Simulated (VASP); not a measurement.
# Ge2Mo (I4/mmm) in VASP: single point with PBEsol

Aim: the single point of Ge2Mo with PBEsol.

All numbers are computed with VASP 6.6.1; they aren't measurements. Logs are shortened: lines on timing, memory, paths and dates and some standing lists are left out, and cuts for length are marked.

## Step 1: The cell of the first run

Symmetry: I4/mmm, No. 139, tetragonal system. The conventional cell has a = 3.296 Å, b = 3.296 Å, c = 8.205 Å, α = 90.00°, β = 90.00°, γ = 90.00°. Within 3.5 Å of Ge (site symmetry 4mm) lie 9 Ge at 2.66 to 3.30 Å and 5 Mo at 2.68 to 2.77 Å. Mo (site symmetry 4/mmm) has 10 Ge at 2.68 to 2.77 Å and 4 Mo at 3.30 Å within 3.5 Å.

## Step 2: Single point, PBEsol

Input file INCAR:

```
SYSTEM = Ge2Mo
ALGO = Normal
EDIFF = 1E-6
ENCUT = 500
GGA = PS
GGA_COMPAT = .FALSE.
ISIF = 2
ISMEAR = -1
LASPH = .TRUE.
LCHARG = .FALSE.
LREAL = .FALSE.
LWAVE = .FALSE.
NBANDS = 28
NELM = 120
PREC = Accurate
SIGMA = 0.15
```

Input file KPOINTS:

```
k-points
0
G
  18 18 18
  0 0 0
```

Input file POSCAR:

```
Ge2Mo
1.0
   -1.6478640002      1.6478640002      4.1022553796
    1.6478640002     -1.6478640002      4.1022553796
    1.6478640002      1.6478640002     -4.1022553796
Ge Mo
2 1
Direct
    0.6622359647      0.6622359647      0.0000000000
    0.3377640353      0.3377640353      0.0000000000
    0.0000000000      0.0000000000      0.0000000000
```

Potentials or basis: VASP PAW PBE potentials, release 64 (Ge_d, Mo_sv).

Started as:

```sh
$ cat potpaw_PBE.64/Ge_d/POTCAR potpaw_PBE.64/Mo_sv/POTCAR > POTCAR
$ mpirun -np 1 vasp_std > vasp.out
```

OUTCAR:

```text
SYSTEM = Ge2Mo
   EDIFF = 1E-6
   ENCUT = 500
   GGA = PS
   ISIF = 2
   ISMEAR = -1
   LASPH = .TRUE.
   LREAL = .FALSE.
   NELM = 120
   PREC = Accurate

 ion  position               nearest neighbor table
   1  0.662  0.662  0.000-   2 2.66   3 2.68   3 2.68   3 2.68   3 2.68   2 2.74   2 2.74   2 2.74
                             2 2.74   3 2.77
   2  0.338  0.338  0.000-   1 2.66   3 2.68   3 2.68   3 2.68   3 2.68   1 2.74   1 2.74   1 2.74
                             1 2.74   3 2.77
   3  0.000  0.000  0.000-   1 2.68   1 2.68   1 2.68   2 2.68   1 2.68   2 2.68   2 2.68   2 2.68
                             1 2.77   2 2.77

  LATTYP: Found a body centered tetragonal cell.
 ALAT       =     3.2957280004
 C/A-ratio  =     2.4894380720

  Lattice vectors:

 A1 = (  -1.6478640002,   1.6478640002,   4.1022553796)
 A2 = (   1.6478640002,  -1.6478640002,   4.1022553796)
 A3 = (   1.6478640002,   1.6478640002,  -4.1022553796)

Analysis of symmetry for initial positions (statically):
=====================================================================
 Subroutine PRICEL returns:
 Original cell was already a primitive cell.

 Routine SETGRP: Setting up the symmetry group for a
 body centered tetragonal supercell.

 Subroutine GETGRP returns: Found 16 space group operations
 (whereof 16 operations were pure point group operations)
 out of a pool of 16 trial point group operations.

The static configuration has the point symmetry D_4h.

Analysis of symmetry for dynamics (positions and initial velocities):
=====================================================================
 Subroutine PRICEL returns:
 Original cell was already a primitive cell.

 Routine SETGRP: Setting up the symmetry group for a
 body centered tetragonal supercell.

 Subroutine GETGRP returns: Found 16 space group operations
 (whereof 16 operations were pure point group operations)
 out of a pool of 16 trial point group operations.

The dynamic configuration has the point symmetry D_4h.

 Subroutine INISYM returns: Found 16 space group operations
 (whereof 16 operations are pure point group operations),
 and found     1 'primitive' translations

----------------------------------------------------------------------------------------

                                     Primitive cell

  volume of cell :      44.5580

  direct lattice vectors                    reciprocal lattice vectors
    -1.647864000  1.647864000  4.102255380     0.000000000  0.303423098  0.121884172
     1.647864000 -1.647864000  4.102255380     0.303423098  0.000000000  0.121884172
     1.647864000  1.647864000 -4.102255380     0.303423098  0.303423098  0.000000000

  length of vectors
     4.717987996  4.717987996  4.717987996     0.326988269  0.326988269  0.429105060

  position of ions in fractional coordinates (direct lattice)
     0.662235965  0.662235965  0.000000000
     0.337764035  0.337764035  0.000000000
     0.000000000  0.000000000  0.000000000

  ion indices of the primitive-cell ions
   primitive index   ion index
                 1           1
                 2           2
                 3           3

----------------------------------------------------------------------------------------

 KPOINTS: k-points

Automatic generation of k-mesh.
 Grid dimensions read from file:
 generate k-points for:   18   18   18

 Generating k-lattice:

  Cartesian coordinates                     Fractional coordinates (reciprocal lattice)
     0.000000000  0.016856839  0.006771343     0.055555556  0.000000000  0.000000000
     0.016856839  0.000000000  0.006771343     0.000000000  0.055555556  0.000000000
     0.016856839  0.016856839  0.000000000     0.000000000  0.000000000  0.055555556

  Length of vectors
     0.018166015  0.018166015  0.023839170

  Shift w.r.t. Gamma in fractional coordinates (k-lattice)
     0.000000000  0.000000000  0.000000000

 Subroutine IBZKPT returns following result:
 ===========================================

 Found    480 irreducible k-points:

 Following reciprocal coordinates:
            Coordinates               Weight
  0.000000  0.000000  0.000000      1.000000
  0.055556  0.000000 -0.000000      8.000000
  0.111111  0.000000 -0.000000      8.000000
  0.166667  0.000000  0.000000      8.000000
  0.222222 -0.000000  0.000000      8.000000
  0.277778 -0.000000  0.000000      8.000000
[... 16 lines left out ...]
 -0.277778  0.055556 -0.000000     16.000000
 -0.222222  0.055556 -0.000000     16.000000
 [... further k-points ...]
   k-points           NKPTS =    480   k-points in BZ     NKDIM =    480   number of bands    NBANDS=     28
   number of dos      NEDOS =    301   number of ions     NIONS =      3
   total plane-waves  NPLWV =  46656
   dimension x,y,z NGX =    36 NGY =   36 NGZ =   36
   dimension x,y,z NGXF=    72 NGYF=   72 NGZF=   72
   ions per type =               2   1
   NGX,Y,Z   is equivalent  to a cutoff of  12.69, 12.69, 12.69 a.u.
   NGXF,Y,Z  is equivalent  to a cutoff of  25.37, 25.37, 25.37 a.u.
 SYSTEM =  Ge2Mo
   PREC   = accura    normal or accurate (medium, high low for compatibility)
   ISTART =      0    job   : 0-new  1-cont  2-samecut
   ICHARG =      2    charge: 1-file 2-atom 10-const
   ISPIN  =      1    spin polarized calculation?
   LNONCOLLINEAR =      F non collinear calculations
   LSORBIT =      F    spin-orbit coupling
   LASPH  =      T    aspherical Exc in radial PAW
   ENCUT  =  500.0 eV  36.75 Ry    6.06 a.u.   8.60  8.60  8.60*2*pi/ulx,y,z
   NELM   =    120;   NELMIN=  2; NELMDL= -5     # of ELM steps
   EDIFF  = 0.1E-05   stopping-criterion for ELM
   LREAL  =      F    real-space projection
   EDIFFG = 0.1E-04   stopping-criterion for IOM
   NSW    =      0    number of steps for IOM
   IBRION =     -1    ionic relax: 0-MD 1-quasi-New 2-CG
   NFREE  =      0    steps in history (QN), initial steepest desc. (CG)
   ISIF   =      2    stress and relaxation
   ISYM   =      2    0-nonsym 1-usesym 2-fastsym
   POTIM  = 0.5000    time-step for ionic-motion
   TEBEG  =    0.0;   TEEND  =   0.0 temperature during run
   PSTRESS=    0.0 pullay stress
   NELECT =      42.0000    total number of electrons
   NUPDOWN=      -1.0000    fix difference up-down
   EMIN   =  10.00;   EMAX   =-10.00  energy-range for DOS
   EFERMI =   0.00;   METHOD = LEGACY
   ISMEAR =    -1;   SIGMA  =   0.15  broadening in eV -4-tet -1-fermi 0-gaus
   EFERMI_NEDOS =   21; number of points for ismear=-14 and -15
   IALGO  =     38    algorithm
   IMIX   =      4    mixing-type and parameters
     AMIX     =   0.40;   BMIX     =  1.00
     AMIX_MAG =   1.60;   BMIX_MAG =  1.00
  volume/ion in A,a.u.               =      14.85       100.23
  Fermi-wavevector in a.u.,A,eV,Ry     =   1.605152  3.033297 35.055580  2.576512
  Thomas-Fermi vector in A             =   2.701543
   LORBIT       =      0    0 simple, 1 ext, 2 COOP (PROOUT), +10 PAW based schemes
   GGA     = PS    functional components
   LHFCALC =     F    Hartree Fock is set to
   AEXX    =    0.0000 exact exchange contribution
   IVDW    =     0    specifies the selected vdW correction
   LEPSILON=     F    determine dielectric tensor
   LRPA    =     F    only Hartree local field effects (RPA)
 non-spin polarized calculation
  energy-cutoff  :      500.00
  volume of cell :       44.56
 maximum number of plane-waves:      1152
   NGX = 17   NGY = 17   NGZ = 17

 number of electron      41.9999994 magnetization

 Free energy of the ion-electron system (eV)
  ---------------------------------------------------
  ext. energy  EPLUGINS =         0.00000000
  ---------------------------------------------------
  free energy    TOTEN  =       -22.38340810 eV

  energy without entropy =      -22.32524277  energy(sigma->0) =      -22.35432544

 E-fermi :  10.5336     XC(G=0): -13.0755

 val. band max:       10.5306577558   @ k =   0.3333   0.2222   0.1667
 cond. band min:      10.5424775227   @ k =   0.2778   0.2778   0.1111
 fundamental gap:      0.0118197669
 Fermi energy:        10.5336437279

 k-point     1 :       0.0000    0.0000    0.0000
  band No.  band energies     occupation
      1     -50.2196      2.00000
      2     -24.3776      2.00000
      3     -24.3219      2.00000
      4     -24.3219      2.00000
      5     -14.0720      2.00000
      6     -14.0720      2.00000
[... 20 lines left out ...]
     27      15.4646      0.00000
     28      15.6292      0.00000

 k-point     2 :       0.0556    0.0000   -0.0000
  band No.  band energies     occupation
      1     -50.2192      2.00000
      2     -24.3770      2.00000
      3     -24.3276      2.00000
      4     -24.3214      2.00000
      5     -14.0723      2.00000
      6     -14.0710      2.00000
[... 20 lines left out ...]
     27      15.5220      0.00000
     28      16.3219      0.00000

 k-point     3 :       0.1111    0.0000   -0.0000
  band No.  band energies     occupation
      1     -50.2182      2.00000
      2     -24.3755      2.00000
      3     -24.3440      2.00000
      4     -24.3199      2.00000
      5     -14.0731      2.00000
      6     -14.0683      2.00000
[... 20 lines left out ...]
     27      15.7630      0.00000
     28      17.4122      0.00000

 k-point     4 :       0.1667    0.0000    0.0000
  band No.  band energies     occupation
      1     -50.2165      2.00000
      2     -24.3734      2.00000
      3     -24.3690      2.00000
      4     -24.3176      2.00000
      5     -14.0748      2.00000
      6     -14.0655      2.00000
[... 578 lines left out ...]
     27      17.7444      0.00000
     28      19.8149      0.00000

 k-point    23 :      -0.2778    0.0556   -0.0000
  band No.  band energies     occupation
      1     -50.2120      2.00000
      2     -24.4316      2.00000
      3     -24.3663      2.00000
      4     -24.3174      2.00000
      5     -14.0851      2.00000
      6     -14.0667      2.00000
[... 20 lines left out ...]
     27      17.1603      0.00000
     28      20.1390      0.00000

 k-point    24 :      -0.2222    0.0556   -0.0000
  band No.  band energies     occupation
      1     -50.2142      2.00000
      2     -24.3992      2.00000
      3     -24.3693      2.00000
      4     -24.3204      2.00000
      5     -14.0805      2.00000
      6     -14.0623      2.00000
[... 20 lines left out ...]
     27      16.6490      0.00000
     28      20.0627      0.00000

 [... further k-points ...]
[... 5 lines left out ...]
  --------------------------------------------------------------------------------------
  -------------------------------------------------------------------------------------
  Total        0.0652254      0.0652254      0.0675889      0.0000000     -0.0000000      0.0000000
  in kB        2.3453203      2.3453203      2.4303019      0.0000000     -0.0000000      0.0000000
  external PRESSURE =       2.3736475 kB  Pullay stress =       0.0000000 kB

 VOLUME and BASIS-vectors are now :
 -----------------------------------------------------------------------------
  energy-cutoff  :      500.00
  volume of cell :       44.56
      direct lattice vectors                 reciprocal lattice vectors
    -1.647864000  1.647864000  4.102255380     0.000000000  0.303423098  0.121884172
     1.647864000 -1.647864000  4.102255380     0.303423098  0.000000000  0.121884172
     1.647864000  1.647864000 -4.102255380     0.303423098  0.303423098  0.000000000

 POSITION                                       TOTAL-FORCE (eV/Angst)
 -----------------------------------------------------------------------------------
      0.00000      0.00000      5.43332        -0.000000     -0.000000      0.005561
      0.00000      0.00000      2.77119         0.000000      0.000000     -0.005561
      0.00000      0.00000      0.00000        -0.000000     -0.000000     -0.000000
 -----------------------------------------------------------------------------------
    total drift:                               -0.000000     -0.000000      0.000000

  FREE ENERGIE OF THE ION-ELECTRON SYSTEM (eV)
  ---------------------------------------------------
  free  energy   TOTEN  =       -22.3834080985 eV

  energy  without entropy=      -22.3252427748  energy(sigma->0) =      -22.35432544
```

It took 16 min on 1 thread of Oxide Virtual Turin-like, shared host; peak memory 0.56 GiB.

Results:

```
Free energy            : -22.3834 eV
Pressure               : 0.2 GPa
Largest force          : 0.006 eV/Å
Band gap on the k mesh : zero (bands 21 and 22 overlap by 0.81 eV)
```

Forces in eV/Å, atoms in the order of the input:
```
Ge   0.000  0.000  0.006
Ge   0.000  0.000 -0.006
Mo   0.000  0.000  0.000
```

Levels at points of the mesh, in eV from the Fermi level:
| k point | band 18 | band 19 | band 20 | band 21 | band 22 | band 23 | band 24 | band 25 |
| --- | --- | --- | --- | --- | --- | --- | --- | --- |
| (0.00, 0.00, 0.00) | -2.69 | -2.34 | -2.34 | 0.44 | 2.87 | 3.58 | 3.75 | 3.75 |
| (0.50, 0.00, 0.00) | -4.41 | -2.26 | -2.23 | -0.14 | 1.87 | 2.85 | 3.59 | 3.79 |
| (0.50, 0.50, 0.00) | -5.30 | -4.01 | -2.78 | -1.03 | 1.93 | 2.09 | 3.05 | 3.28 |
| (0.50, 0.50, 0.50) | -1.56 | -0.54 | -0.54 | -0.34 | -0.34 | 0.47 | 3.08 | 4.20 |

Caveat: the PAW data sets were made with another functional, which shifts forces and pressure a little.
